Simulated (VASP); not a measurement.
# Si (an interface model) in VASP: single point with PBE

Aim: the single point of Si (an interface model) with PBE.

All numbers are computed with VASP 6.6.1; they aren't measurements. Logs are shortened: lines on timing, memory, paths and dates and some standing lists are left out, and cuts for length are marked.

**1. The cell of the first run**

The cell holds layers of an interface, 42 atoms: a = 3.868 Å, b = 6.699 Å, c = 36.582 Å, α = 90.00°, β = 90.00°, γ = 106.78°.

**2. Single point, PBE**

The input, INCAR:

```
SYSTEM = Si
  PREC = Accurate
  ENCUT = 520
  EDIFF = 1E-7
  ISMEAR = 0
  SIGMA = 0.05
  LREAL = Auto
  LASPH = .True.
  NELM = 100
  ALGO = Normal
  ISIF = 2
  LWAVE = .False.
  LCHARG = .False.
  GGA = PE
  NBANDS = 111
  LUSENCCL = .False.
```

The input, KPOINTS:

```
Automatic mesh
0
Gamma
  8 8 1
  0 0 0
```

The input, POSCAR:

```
Si
1.0
    3.8676454502      0.0000000000      0.0000000000
   -1.9338227251      6.4137643903      0.0000000000
    0.0000000000      0.0000000000     36.5817303464
Si
42
Direct
    0.0909090909      0.1818181818      0.1858947245
    0.2727272727      0.5454545455      0.3211400680
    0.4545454545      0.9090909091      0.4563854114
    0.6363636364      0.2727272727      0.2197060604
    0.8181818182      0.6363636364      0.3549514038
    0.1818181818      0.3636363636      0.9979497963
    0.3636363636      0.7272727273      0.1408129434
    0.0000000000      0.0000000000      0.3662218491
    0.7272727273      0.4545454545      0.0393789358
    0.9090909091      0.8181818182      0.1746242792
    0.5454545455      0.0909090909      0.4000331849
    0.9090909091      0.8181818182      0.0506493811
    0.5454545455      0.0909090909      0.2760582868
    0.7272727273      0.4545454545      0.4113036302
    0.1818181818      0.3636363636      0.1295424981
    0.3636363636      0.7272727273      0.2647878415
    0.6363636364      0.2727272727      0.0957311623
    0.8181818182      0.6363636364      0.2309765057
    0.4545454545      0.9090909091      0.0844607170
    0.0909090909      0.1818181818      0.3098696227
    0.2727272727      0.5454545455      0.4451149661
    1.0000000000      0.0000000000      0.4979497963
    0.0909090909      0.1818181818      0.8100048680
    0.2727272727      0.5454545455      0.6747595246
    0.4545454545      0.9090909091      0.5395141812
    0.6363636364      0.2727272727      0.7761935322
    0.8181818182      0.6363636364      0.6409481887
    0.3636363636      0.7272727273      0.8550866491
    0.0000000000      0.0000000000      0.6296777434
    0.7272727273      0.4545454545      0.9565206567
    0.9090909091      0.8181818182      0.8212753133
    0.5454545455      0.0909090909      0.5958664076
    0.9090909091      0.8181818182      0.9452502114
    0.5454545455      0.0909090909      0.7198413057
    0.7272727273      0.4545454545      0.5845959623
    0.1818181818      0.3636363636      0.8663570944
    0.3636363636      0.7272727273      0.7311117510
    0.6363636364      0.2727272727      0.9001684303
    0.8181818182      0.6363636364      0.7649230869
    0.4545454545      0.9090909091      0.9114388756
    0.0909090909      0.1818181818      0.6860299699
    0.2727272727      0.5454545455      0.5507846265
```

Potentials or basis: VASP PAW PBE potentials, release 64 (Si).

Launch:

```bash
$ cat potpaw_PBE.64/Si/POTCAR > POTCAR
$ mpirun -np 1 vasp_std > vasp.out
```

OUTCAR:

```text
SYSTEM = Si
   PREC = Accurate
   ENCUT = 520
   EDIFF = 1E-7
   ISMEAR = 0
   LREAL = Auto
   LASPH = .True.
   NELM = 100
   ISIF = 2
   GGA = PE

 ion  position               nearest neighbor table
   1  0.091  0.182  0.186-  15 2.37  10 2.37   4 2.37   4 2.37
   2  0.273  0.545  0.321-   5 2.37   5 2.37  20 2.37  16 2.37
   3  0.455  0.909  0.456-  21 2.37  11 2.37  22 2.53  22 2.53  25 3.04
   4  0.636  0.273  0.220-  13 2.37  18 2.37   1 2.37   1 2.37
   5  0.818  0.636  0.355-   2 2.37   2 2.37  14 2.37   8 2.37
   6  0.182  0.364  0.998-   9 2.53   9 2.53  30 2.53  30 2.53
   7  0.364  0.727  0.141-  10 2.37  10 2.37  19 2.37  15 2.37
   8  0.000  0.000  0.366-  11 2.37  11 2.37  20 2.37   5 2.37
   9  0.727  0.455  0.039-  12 2.37  17 2.37   6 2.53   6 2.53  30 3.03
  10  0.909  0.818  0.175-   7 2.37   7 2.37   1 2.37  18 2.37
  11  0.545  0.091  0.400-   8 2.37   8 2.37  14 2.37   3 2.37
  12  0.909  0.818  0.051-   9 2.37  19 2.37  19 2.37
  13  0.545  0.091  0.276-   4 2.37  16 2.37  20 2.37  20 2.37
  14  0.727  0.455  0.411-   5 2.37  11 2.37  21 2.37  21 2.37
  15  0.182  0.364  0.130-  17 2.37  17 2.37   1 2.37   7 2.37
  16  0.364  0.727  0.265-  18 2.37  18 2.37  13 2.37   2 2.37
  17  0.636  0.273  0.096-  15 2.37  15 2.37  19 2.37   9 2.37
[... 11 lines left out ...]
  29  0.000  0.000  0.630-  32 2.37  32 2.37  27 2.37  41 2.37
  30  0.727  0.455  0.957-  38 2.37  33 2.37   6 2.53   6 2.53   9 3.03
  31  0.909  0.818  0.821-  28 2.37  28 2.37  39 2.37  23 2.37
  32  0.545  0.091  0.596-  29 2.37  29 2.37  25 2.37  35 2.37
  33  0.909  0.818  0.945-  40 2.37  40 2.37  30 2.37
  34  0.545  0.091  0.720-  41 2.37  41 2.37  37 2.37  26 2.37
  35  0.727  0.455  0.585-  42 2.37  42 2.37  27 2.37  32 2.37
  36  0.182  0.364  0.866-  23 2.37  28 2.37  38 2.37  38 2.37
  37  0.364  0.727  0.731-  24 2.37  34 2.37  39 2.37  39 2.37
  38  0.636  0.273  0.900-  30 2.37  40 2.37  36 2.37  36 2.37
  39  0.818  0.636  0.765-  31 2.37  26 2.37  37 2.37  37 2.37
  40  0.455  0.909  0.911-  33 2.37  33 2.37  38 2.37  28 2.37
  41  0.091  0.182  0.686-  34 2.37  34 2.37  24 2.37  29 2.37
  42  0.273  0.545  0.551-  35 2.37  35 2.37  25 2.37

  LATTYP: Found a base centered orthorhombic cell.
 ALAT       =     3.8676454502
 B/A-ratio  =     3.3166247904
 C/A-ratio  =     9.4583980919

  Lattice vectors:

 A1 = (   1.9338227251,  -6.4137643903,   0.0000000000)
 A2 = (   1.9338227251,   6.4137643903,   0.0000000000)
 A3 = (   0.0000000000,   0.0000000000,  36.5817303464)

Analysis of symmetry for initial positions (statically):
=====================================================================
 Subroutine PRICEL returns:
 Original cell was already a primitive cell.

 Routine SETGRP: Setting up the symmetry group for a
 base centered orthorhombic supercell.

 Subroutine GETGRP returns: Found  4 space group operations
 (whereof  2 operations were pure point group operations)
[... 206 lines left out ...]
   NUPDOWN=      -1.0000    fix difference up-down
   EMIN   =  10.00;   EMAX   =-10.00  energy-range for DOS
   EFERMI =   0.00;   METHOD = LEGACY
   ISMEAR =     0;   SIGMA  =   0.05  broadening in eV -4-tet -1-fermi 0-gaus
   EFERMI_NEDOS =   21; number of points for ismear=-14 and -15
   IALGO  =     38    algorithm
   IMIX   =      4    mixing-type and parameters
     AMIX     =   0.40;   BMIX     =  1.00
     AMIX_MAG =   1.60;   BMIX_MAG =  1.00
  volume/ion in A,a.u.               =      21.61       145.80
  Fermi-wavevector in a.u.,A,eV,Ry     =   0.933047  1.763202 11.844903  0.870576
  Thomas-Fermi vector in A             =   2.059707
   LORBIT       =      0    0 simple, 1 ext, 2 COOP (PROOUT), +10 PAW based schemes
   GGA     = PE    functional components
   LHFCALC =     F    Hartree Fock is set to
   AEXX    =    0.0000 exact exchange contribution
   IVDW    =     0    specifies the selected vdW correction
   LEPSILON=     F    determine dielectric tensor
   LRPA    =     F    only Hartree local field effects (RPA)
 non-spin polarized calculation
 Gauss-broadening in eV      SIGMA  =   0.05
  energy-cutoff  :      520.00
  volume of cell :      907.45
 maximum number of plane-waves:     24508
 NGX is ok and might be reduce to    30
   NGX = 15   NGY = 25   NGZ =137

 number of electron     168.0000000 magnetization

 Free energy of the ion-electron system (eV)
  ---------------------------------------------------
  ext. energy  EPLUGINS =         0.00000000
  ---------------------------------------------------
  free energy    TOTEN  =      -220.07052543 eV

  energy without entropy =     -220.05782429  energy(sigma->0) =     -220.06417486

 E-fermi :   5.3230     XC(G=0):  -9.1039

 val. band max:        5.3222725371   @ k =   0.5000   0.1250   0.0000
 cond. band min:       5.3244498725   @ k =  -0.2500   0.1250   0.0000
 fundamental gap:      0.0021773353
 Fermi energy:         5.3230167009

 k-point     1 :       0.0000    0.0000    0.0000
  band No.  band energies     occupation
      1      -6.7201      2.00000
      2      -6.7060      2.00000
      3      -6.4374      2.00000
      4      -6.3682      2.00000
      5      -6.0425      2.00000
      6      -5.8494      2.00000
[... 2068 lines left out ...]
     95       6.5200      0.00000
     96       6.5346      0.00000
 [bands above 96 left out]

------------------------ aborting loop because EDIFF is reached ----------------------------------------

  FORCE on cell =-STRESS in cart. coord.  units (eV):
  Direction    XX          YY          ZZ          XY          YZ          ZX
  --------------------------------------------------------------------------------------
  -------------------------------------------------------------------------------------
  Total      -12.2694165     -7.1926374     -8.1884552      0.0000000      0.0000000      0.0000000
  in kB      -21.6626005    -12.6991557    -14.4573488      0.0000000      0.0000000      0.0000000
  external PRESSURE =     -16.2730350 kB  Pullay stress =       0.0000000 kB

 VOLUME and BASIS-vectors are now :
 -----------------------------------------------------------------------------
  energy-cutoff  :      520.00
  volume of cell :      907.45
      direct lattice vectors                 reciprocal lattice vectors
     3.867645450  0.000000000  0.000000000     0.258555241  0.077957338 -0.000000000
    -1.933822725  6.413764390  0.000000000     0.000000000  0.155914676  0.000000000
     0.000000000  0.000000000 36.581730346     0.000000000 -0.000000000  0.027336050

 POSITION                                       TOTAL-FORCE (eV/Angst)
 -----------------------------------------------------------------------------------
      0.00000      1.16614      6.80035        -0.000000     -0.003851      0.026143
     -0.00000      3.49842     11.74786         0.000000     -0.048392      0.030810
     -0.00000      5.83069     16.69537        -0.000000     -0.031003      0.316010
      1.93382      1.74921      8.03723        -0.000000     -0.000908     -0.010549
      1.93382      4.08149     12.98474        -0.000000      0.097040     -0.031359
     -0.00000      2.33228     36.50673        -0.000000     -0.205437      0.000000
[... 34 lines left out ...]
      0.00000      1.16614     25.09616         0.000000      0.007128      0.027653
     -0.00000      3.49842     20.14865        -0.000000     -0.004057     -0.175874
 -----------------------------------------------------------------------------------
    total drift:                                0.000002      0.003524     -0.000001

  FREE ENERGIE OF THE ION-ELECTRON SYSTEM (eV)
  ---------------------------------------------------
  free  energy   TOTEN  =      -220.0705254265 eV

  energy  without entropy=     -220.0578242865  energy(sigma->0) =     -220.06417486
```

Wall time 6.9 min (1 × NVIDIA H100 80GB with 1 thread of AMD EPYC 7R13 (Zen 3), shared host); peak memory 2.4 GiB.

Results:

| Property | Result |
| --- | --- |
| Free energy | -220.0705 eV |
| Pressure | -1.6 GPa |
| Largest force | 0.455 eV/Å |
| Band gap on the k mesh | zero (bands 84 and 85 overlap by 0.78 eV) |

Forces on the atoms (eV/Å):
```
Si   0.000 -0.004  0.026
Si   0.000 -0.048  0.031
Si   0.000 -0.031  0.316
Si   0.000 -0.001 -0.011
Si   0.000  0.097 -0.031
Si   0.000 -0.205  0.000
Si   0.000 -0.094  0.031
Si   0.000 -0.055  0.076
Si   0.000  0.037 -0.290
Si   0.000  0.047 -0.032
Si   0.000 -0.038 -0.145
Si   0.000  0.003 -0.185
Si   0.000 -0.001  0.009
Si   0.000 -0.032  0.454
Si   0.000  0.053 -0.075
Si   0.000  0.029 -0.020
Si   0.000  0.035  0.146
Si   0.000 -0.027  0.019
Si   0.000  0.033 -0.452
Si   0.000  0.007 -0.028
Si   0.000 -0.004  0.176
Si   0.000  0.190  0.000
Si   0.000 -0.004 -0.026
Si   0.000 -0.048 -0.031
Si   0.000 -0.031 -0.316
Si   0.000 -0.001  0.011
Si   0.000  0.097  0.031
Si   0.000 -0.094 -0.031
Si   0.000 -0.055 -0.076
Si   0.000  0.037  0.290
Si   0.000  0.047  0.032
Si   0.000 -0.038  0.145
Si   0.000  0.003  0.185
Si   0.000 -0.001 -0.009
Si   0.000 -0.032 -0.454
Si   0.000  0.053  0.075
Si   0.000  0.029  0.020
Si   0.000  0.035 -0.146
Si   0.000 -0.027 -0.019
Si   0.000  0.033  0.452
Si   0.000  0.007  0.028
Si   0.000 -0.004 -0.176
```

Levels at points of the mesh, in eV from the Fermi level:
```tsv
k point	band 81	band 82	band 83	band 84	band 85	band 86	band 87	band 88
(0.00, 0.00, 0.00)	-0.46	-0.43	0.24	0.52	0.57	0.73	0.82	0.94
(0.50, 0.00, 0.00)	-1.22	-1.09	-0.65	-0.52	-0.10	-0.01	-0.01	0.04
(0.00, 0.50, 0.00)	-0.88	-0.87	0.00	0.07	0.10	0.37	0.50	0.53
```
